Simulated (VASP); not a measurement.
# La3In (Pm-3m) in VASP: further runs

La3In is run at these levels: PBEsol; tasks: electric field gradients.

All numbers are computed with VASP 6.6.1; they aren't measurements. Logs are shortened: lines on timing, memory, paths and dates and some standing lists are left out, and cuts for length are marked.

**1. The cell of the first run**

The structure is cubic, space group Pm-3m (No. 221). The conventional cell has a = 5.017 Å, b = 5.017 Å, c = 5.017 Å, α = 90.00°, β = 90.00°, γ = 90.00°. Within 4.7 Å of La (site symmetry 4/mmm) lie 8 La at 3.55 Å and 4 In at 3.55 Å. Within 4.7 Å of In (site symmetry m-3m) lie 12 La at 3.55 Å.

**2. Electric field gradients, PBEsol (31.56 Å³/atom)**

Input file INCAR:

```
PREC = Accurate
ENCUT = 520
EDIFF = 1E-8
ISMEAR = -1
SIGMA = 0.05
LREAL = F
LASPH = T
NELM = 60
ALGO = Normal
ISIF = 2
LWAVE = F
LCHARG = F
GGA = PS
LEFG = T
NBANDS = 31
```

Input file KPOINTS:

```
Automatic mesh
0
Gamma
  7 7 7
```

Input file POSCAR:

```
La3In
1.0
    5.0166699531      0.0000000000      0.0000000000
    0.0000000000      5.0166699531      0.0000000000
    0.0000000000      0.0000000000      5.0166699531
La In
3 1
Direct
    0.0000000000      0.5000000000      0.5000000000
    0.5000000000      0.0000000000      0.5000000000
    0.5000000000      0.5000000000      0.0000000000
    0.0000000000      0.0000000000      0.0000000000
```

Potentials or basis: VASP PAW PBE potentials, release 64 (La, In_d).

Started as:

```bash
> cat potpaw_PBE.64/La/POTCAR potpaw_PBE.64/In_d/POTCAR > POTCAR
> mpirun -np 1 vasp_std > vasp.out
```

OUTCAR:

```text
PREC = Accurate
   ENCUT = 520
   EDIFF = 1E-8
   ISMEAR = -1
   LREAL = F
   LASPH = T
   NELM = 60
   ISIF = 2
   GGA = PS

 ion  position               nearest neighbor table
   1  0.000  0.500  0.500-   2 3.55   3 3.55   4 3.55   3 3.55   4 3.55   2 3.55   4 3.55   4 3.55
                             2 3.55   3 3.55   3 3.55   2 3.55
   2  0.500  0.000  0.500-   1 3.55   3 3.55   4 3.55   3 3.55   4 3.55   1 3.55   3 3.55   3 3.55
                             1 3.55   4 3.55   4 3.55   1 3.55
   3  0.500  0.500  0.000-   1 3.55   2 3.55   4 3.55   1 3.55   2 3.55   2 3.55   4 3.55   2 3.55
                             1 3.55   4 3.55   1 3.55   4 3.55
   4  0.000  0.000  0.000-   1 3.55   2 3.55   3 3.55   1 3.55   2 3.55   1 3.55   3 3.55   1 3.55
                             2 3.55   3 3.55   2 3.55   3 3.55

  LATTYP: Found a simple cubic cell.
 ALAT       =     5.0166699531

  Lattice vectors:

 A1 = (   5.0166699531,   0.0000000000,   0.0000000000)
 A2 = (   0.0000000000,   5.0166699531,   0.0000000000)
 A3 = (   0.0000000000,   0.0000000000,   5.0166699531)

Analysis of symmetry for initial positions (statically):
=====================================================================
 Subroutine PRICEL returns:
 Original cell was already a primitive cell.

 Routine SETGRP: Setting up the symmetry group for a
 simple cubic supercell.

 Subroutine GETGRP returns: Found 48 space group operations
 (whereof 48 operations were pure point group operations)
 out of a pool of 48 trial point group operations.

The static configuration has the point symmetry O_h .

Analysis of symmetry for dynamics (positions and initial velocities):
=====================================================================
 Subroutine PRICEL returns:
 Original cell was already a primitive cell.

 Routine SETGRP: Setting up the symmetry group for a
 simple cubic supercell.

 Subroutine GETGRP returns: Found 48 space group operations
 (whereof 48 operations were pure point group operations)
 out of a pool of 48 trial point group operations.

The dynamic configuration has the point symmetry O_h .

 Subroutine INISYM returns: Found 48 space group operations
 (whereof 48 operations are pure point group operations),
 and found     1 'primitive' translations

----------------------------------------------------------------------------------------

                                     Primitive cell

  volume of cell :     126.2544

  direct lattice vectors                    reciprocal lattice vectors
     5.016669953  0.000000000  0.000000000     0.199335418  0.000000000  0.000000000
     0.000000000  5.016669953  0.000000000     0.000000000  0.199335418  0.000000000
     0.000000000  0.000000000  5.016669953     0.000000000  0.000000000  0.199335418

  length of vectors
     5.016669953  5.016669953  5.016669953     0.199335418  0.199335418  0.199335418

  position of ions in fractional coordinates (direct lattice)
     0.000000000  0.500000000  0.500000000
     0.500000000  0.000000000  0.500000000
     0.500000000  0.500000000  0.000000000
     0.000000000  0.000000000  0.000000000

  ion indices of the primitive-cell ions
   primitive index   ion index
                 1           1
                 2           2
                 3           3
                 4           4

----------------------------------------------------------------------------------------

 KPOINTS: Automatic mesh

Automatic generation of k-mesh.
 Grid dimensions read from file:
 generate k-points for:    7    7    7

 Generating k-lattice:

  Cartesian coordinates                     Fractional coordinates (reciprocal lattice)
     0.028476488  0.000000000  0.000000000     0.142857143  0.000000000  0.000000000
     0.000000000  0.028476488  0.000000000     0.000000000  0.142857143  0.000000000
     0.000000000  0.000000000  0.028476488     0.000000000  0.000000000  0.142857143

  Length of vectors
     0.028476488  0.028476488  0.028476488

  Shift w.r.t. Gamma in fractional coordinates (k-lattice)
     0.000000000  0.000000000  0.000000000

 Subroutine IBZKPT returns following result:
 ===========================================

 Found     20 irreducible k-points:

 Following reciprocal coordinates:
            Coordinates               Weight
  0.000000  0.000000  0.000000      1.000000
  0.142857  0.000000  0.000000      6.000000
  0.285714  0.000000  0.000000      6.000000
  0.428571  0.000000  0.000000      6.000000
  0.142857  0.142857  0.000000     12.000000
  0.285714  0.142857  0.000000     24.000000
[... 12 lines left out ...]
  0.428571  0.428571  0.285714     24.000000
  0.428571  0.428571  0.428571      8.000000
   k-points           NKPTS =     20   k-points in BZ     NKDIM =     20   number of bands    NBANDS=     31
   number of dos      NEDOS =    301   number of ions     NIONS =      4
   total plane-waves  NPLWV =  64000
   dimension x,y,z NGX =    40 NGY =   40 NGZ =   40
   dimension x,y,z NGXF=    80 NGYF=   80 NGZF=   80
   ions per type =               3   1
   NGX,Y,Z   is equivalent  to a cutoff of  13.26, 13.26, 13.26 a.u.
   NGXF,Y,Z  is equivalent  to a cutoff of  26.51, 26.51, 26.51 a.u.
 SYSTEM =  unknown system
   PREC   = accura    normal or accurate (medium, high low for compatibility)
   ISTART =      0    job   : 0-new  1-cont  2-samecut
   ICHARG =      2    charge: 1-file 2-atom 10-const
   ISPIN  =      1    spin polarized calculation?
   LNONCOLLINEAR =      F non collinear calculations
   LSORBIT =      F    spin-orbit coupling
   LASPH  =      T    aspherical Exc in radial PAW
   ENCUT  =  520.0 eV  38.22 Ry    6.18 a.u.   9.33  9.33  9.33*2*pi/ulx,y,z
   NELM   =     60;   NELMIN=  2; NELMDL= -5     # of ELM steps
   EDIFF  = 0.1E-07   stopping-criterion for ELM
   LREAL  =      F    real-space projection
   EDIFFG = 0.1E-06   stopping-criterion for IOM
   NSW    =      0    number of steps for IOM
   IBRION =     -1    ionic relax: 0-MD 1-quasi-New 2-CG
   NFREE  =      0    steps in history (QN), initial steepest desc. (CG)
   ISIF   =      2    stress and relaxation
   ISYM   =      2    0-nonsym 1-usesym 2-fastsym
   POTIM  = 0.5000    time-step for ionic-motion
   TEBEG  =    0.0;   TEEND  =   0.0 temperature during run
   PSTRESS=    0.0 pullay stress
   NELECT =      46.0000    total number of electrons
   NUPDOWN=      -1.0000    fix difference up-down
   EMIN   =  10.00;   EMAX   =-10.00  energy-range for DOS
   EFERMI =   0.00;   METHOD = LEGACY
   ISMEAR =    -1;   SIGMA  =   0.05  broadening in eV -4-tet -1-fermi 0-gaus
   EFERMI_NEDOS =   21; number of points for ismear=-14 and -15
   IALGO  =     38    algorithm
   IMIX   =      4    mixing-type and parameters
     AMIX     =   0.40;   BMIX     =  1.00
     AMIX_MAG =   1.60;   BMIX_MAG =  1.00
  volume/ion in A,a.u.               =      31.56       213.00
  Fermi-wavevector in a.u.,A,eV,Ry     =   1.169262  2.209585 18.601533  1.367174
  Thomas-Fermi vector in A             =   2.305737
   LORBIT       =      0    0 simple, 1 ext, 2 COOP (PROOUT), +10 PAW based schemes
   GGA     = PS    functional components
   LHFCALC =     F    Hartree Fock is set to
   AEXX    =    0.0000 exact exchange contribution
   IVDW    =     0    specifies the selected vdW correction
   LEPSILON=     F    determine dielectric tensor
   LRPA    =     F    only Hartree local field effects (RPA)
 non-spin polarized calculation
  energy-cutoff  :      520.00
  volume of cell :      126.25
 maximum number of plane-waves:      3412
 NGX is ok and might be reduce to    40
   NGX = 19   NGY = 19   NGZ = 19

 number of electron      46.0000010 magnetization

 Free energy of the ion-electron system (eV)
  ---------------------------------------------------
  ext. energy  EPLUGINS =         0.00000000
  ---------------------------------------------------
  free energy    TOTEN  =       -20.34528365 eV

  energy without entropy =      -20.29715073  energy(sigma->0) =      -20.32121719

 E-fermi :   8.3752     XC(G=0): -10.1850

 val. band max:        8.3656286118   @ k =   0.4286   0.4286   0.4286
 cond. band min:       8.3792909703   @ k =   0.4286   0.2857   0.0000
 fundamental gap:      0.0136623584
 Fermi energy:         8.3752174415

 k-point     1 :       0.0000    0.0000    0.0000
  band No.  band energies     occupation
      1     -24.4186      2.00000
      2     -24.0568      2.00000
      3     -24.0568      2.00000
      4      -8.7042      2.00000
      5      -8.7042      2.00000
      6      -8.7042      2.00000
[... 23 lines left out ...]
     30      10.3329      0.00000
     31      10.3352      0.00000

 k-point     2 :       0.1429    0.0000    0.0000
  band No.  band energies     occupation
      1     -24.4032      2.00000
      2     -24.0730      2.00000
      3     -24.0565      2.00000
      4      -8.6686      2.00000
      5      -8.6686      2.00000
      6      -8.6498      2.00000
[... 23 lines left out ...]
     30      10.3357      0.00000
     31      10.3425      0.00000

 k-point     3 :       0.2857    0.0000    0.0000
  band No.  band energies     occupation
      1     -24.3613      2.00000
      2     -24.1168      2.00000
      3     -24.0558      2.00000
      4      -8.5755      2.00000
      5      -8.5755      2.00000
      6      -8.4909      2.00000
[... 23 lines left out ...]
     30      10.2874      0.00000
     31      10.2892      0.00000

 k-point     4 :       0.4286    0.0000    0.0000
  band No.  band energies     occupation
      1     -24.3110      2.00000
      2     -24.1687      2.00000
      3     -24.0552      2.00000
      4      -8.4782      2.00000
      5      -8.4782      2.00000
      6      -8.2454      2.00000
[... 499 lines left out ...]
     30      10.2174      0.00000
     31      10.2433      0.00000

 k-point    19 :       0.4286    0.4286    0.2857
  band No.  band energies     occupation
      1     -24.2034      2.00000
      2     -24.1700      2.00000
      3     -24.1550      2.00000
      4      -9.0403      2.00000
      5      -8.5653      2.00000
      6      -8.4368      2.00000
[... 23 lines left out ...]
     30      10.2339      0.00000
     31      10.2722      0.00000

 k-point    20 :       0.4286    0.4286    0.4286
  band No.  band energies     occupation
      1     -24.1875      2.00000
      2     -24.1693      2.00000
      3     -24.1693      2.00000
      4      -9.1718      2.00000
      5      -8.5618      2.00000
      6      -8.5509      2.00000
[... 23 lines left out ...]
     30      10.1519      0.00000
     31      10.1575      0.00000

------------------------ aborting loop because EDIFF is reached ----------------------------------------

  FORCE on cell =-STRESS in cart. coord.  units (eV):
  Direction    XX          YY          ZZ          XY          YZ          ZX
  --------------------------------------------------------------------------------------
  -------------------------------------------------------------------------------------
  Total       -0.9369490     -0.9369490     -0.9369490     -0.0000000      0.0000000      0.0000000
  in kB      -11.8899473    -11.8899473    -11.8899473     -0.0000000      0.0000000      0.0000000
  external PRESSURE =     -11.8899473 kB  Pullay stress =       0.0000000 kB

 VOLUME and BASIS-vectors are now :
 -----------------------------------------------------------------------------
  energy-cutoff  :      520.00
  volume of cell :      126.25
      direct lattice vectors                 reciprocal lattice vectors
     5.016669953  0.000000000  0.000000000     0.199335418  0.000000000  0.000000000
     0.000000000  5.016669953  0.000000000     0.000000000  0.199335418  0.000000000
     0.000000000  0.000000000  5.016669953     0.000000000  0.000000000  0.199335418

 POSITION                                       TOTAL-FORCE (eV/Angst)
 -----------------------------------------------------------------------------------
      0.00000      2.50833      2.50833         0.000000      0.000000      0.000000
      2.50833      0.00000      2.50833         0.000000      0.000000      0.000000
      2.50833      2.50833      0.00000         0.000000      0.000000      0.000000
      0.00000      0.00000      0.00000         0.000000      0.000000      0.000000
 -----------------------------------------------------------------------------------
    total drift:                                0.000000     -0.000000     -0.000000

  FREE ENERGIE OF THE ION-ELECTRON SYSTEM (eV)
  ---------------------------------------------------
  free  energy   TOTEN  =       -20.3452836510 eV

  energy  without entropy=      -20.2971507283  energy(sigma->0) =      -20.32121719

 Electric field gradients (V/A^2)
---------------------------------------------------------------------
 ion       V_xx      V_yy      V_zz      V_xy      V_xz      V_yz
---------------------------------------------------------------------
   1     145.393   -72.696   -72.696    -0.000     0.000     0.000
   2     -72.696   145.393   -72.696     0.000     0.000    -0.000
   3     -72.696   -72.696   145.393     0.000     0.000    -0.000
   4       0.000     0.000     0.000     0.000    -0.000    -0.000
---------------------------------------------------------------------

 Electric field gradients after diagonalization (V/A^2)
 (convention: |V_zz| > |V_xx| > |V_yy|)
----------------------------------------------------------------------
 ion       V_xx      V_yy      V_zz     asymmetry (V_yy - V_xx)/ V_zz
----------------------------------------------------------------------
   1     -72.696   -72.696   145.393       0.000
   2     -72.696   -72.696   145.393       0.000
   3     -72.696   -72.696   145.393       0.000
   4       0.000     0.000     0.000      -0.832
----------------------------------------------------------------------

           NMR quadrupolar parameters

 Cq : quadrupolar parameter    Cq=e*Q*V_zz/h
 eta: asymmetry parameters     (V_yy - V_xx)/ V_zz
 Q  : nuclear electric quadrupole moment in mb (millibarn)
----------------------------------------------------------------------
 ion       Cq(MHz)       eta       Q (mb)
----------------------------------------------------------------------
   1       0.352       0.000       1.000
   2       0.352       0.000       1.000
   3       0.352       0.000       1.000
   4       0.000      -0.832       1.000
----------------------------------------------------------------------
```

Wall time 2.3 min (1 thread of Intel Xeon Platinum 8488C (Sapphire Rapids), shared host); peak memory 0.28 GiB.

What came out:

```yaml
Free_energy: -20.3453 eV
Pressure: -1.2 GPa
Band_gap_on_the_k_mesh: zero (bands 23 and 24 overlap by 1.13 eV)
Largest_electric_field_gradient_by_atom: La +145.4; In +0.0 V/Å²
```

Electric field gradients, principal values (V/Å²):
| atom | least | middle | greatest (by size) |
| --- | --- | --- | --- |
| 1 La | -72.696 | -72.696 | 145.393 |
| 2 La | -72.696 | -72.696 | 145.393 |
| 3 La | -72.696 | -72.696 | 145.393 |
| 4 In | 0.000 | 0.000 | 0.000 |

Caveat: without QUAD_EFG the Cq values of the log hold for a quadrupole moment of 1 mb, not for the nuclei; the PAW data sets were made with another functional, which shifts forces and pressure a little; spin-orbit coupling is left out, which moves the levels of the heavy elements.

(Continued in part 2 of 4.)

The gap in the log of VASP goes by the Fermi energy; the results here count the filled bands.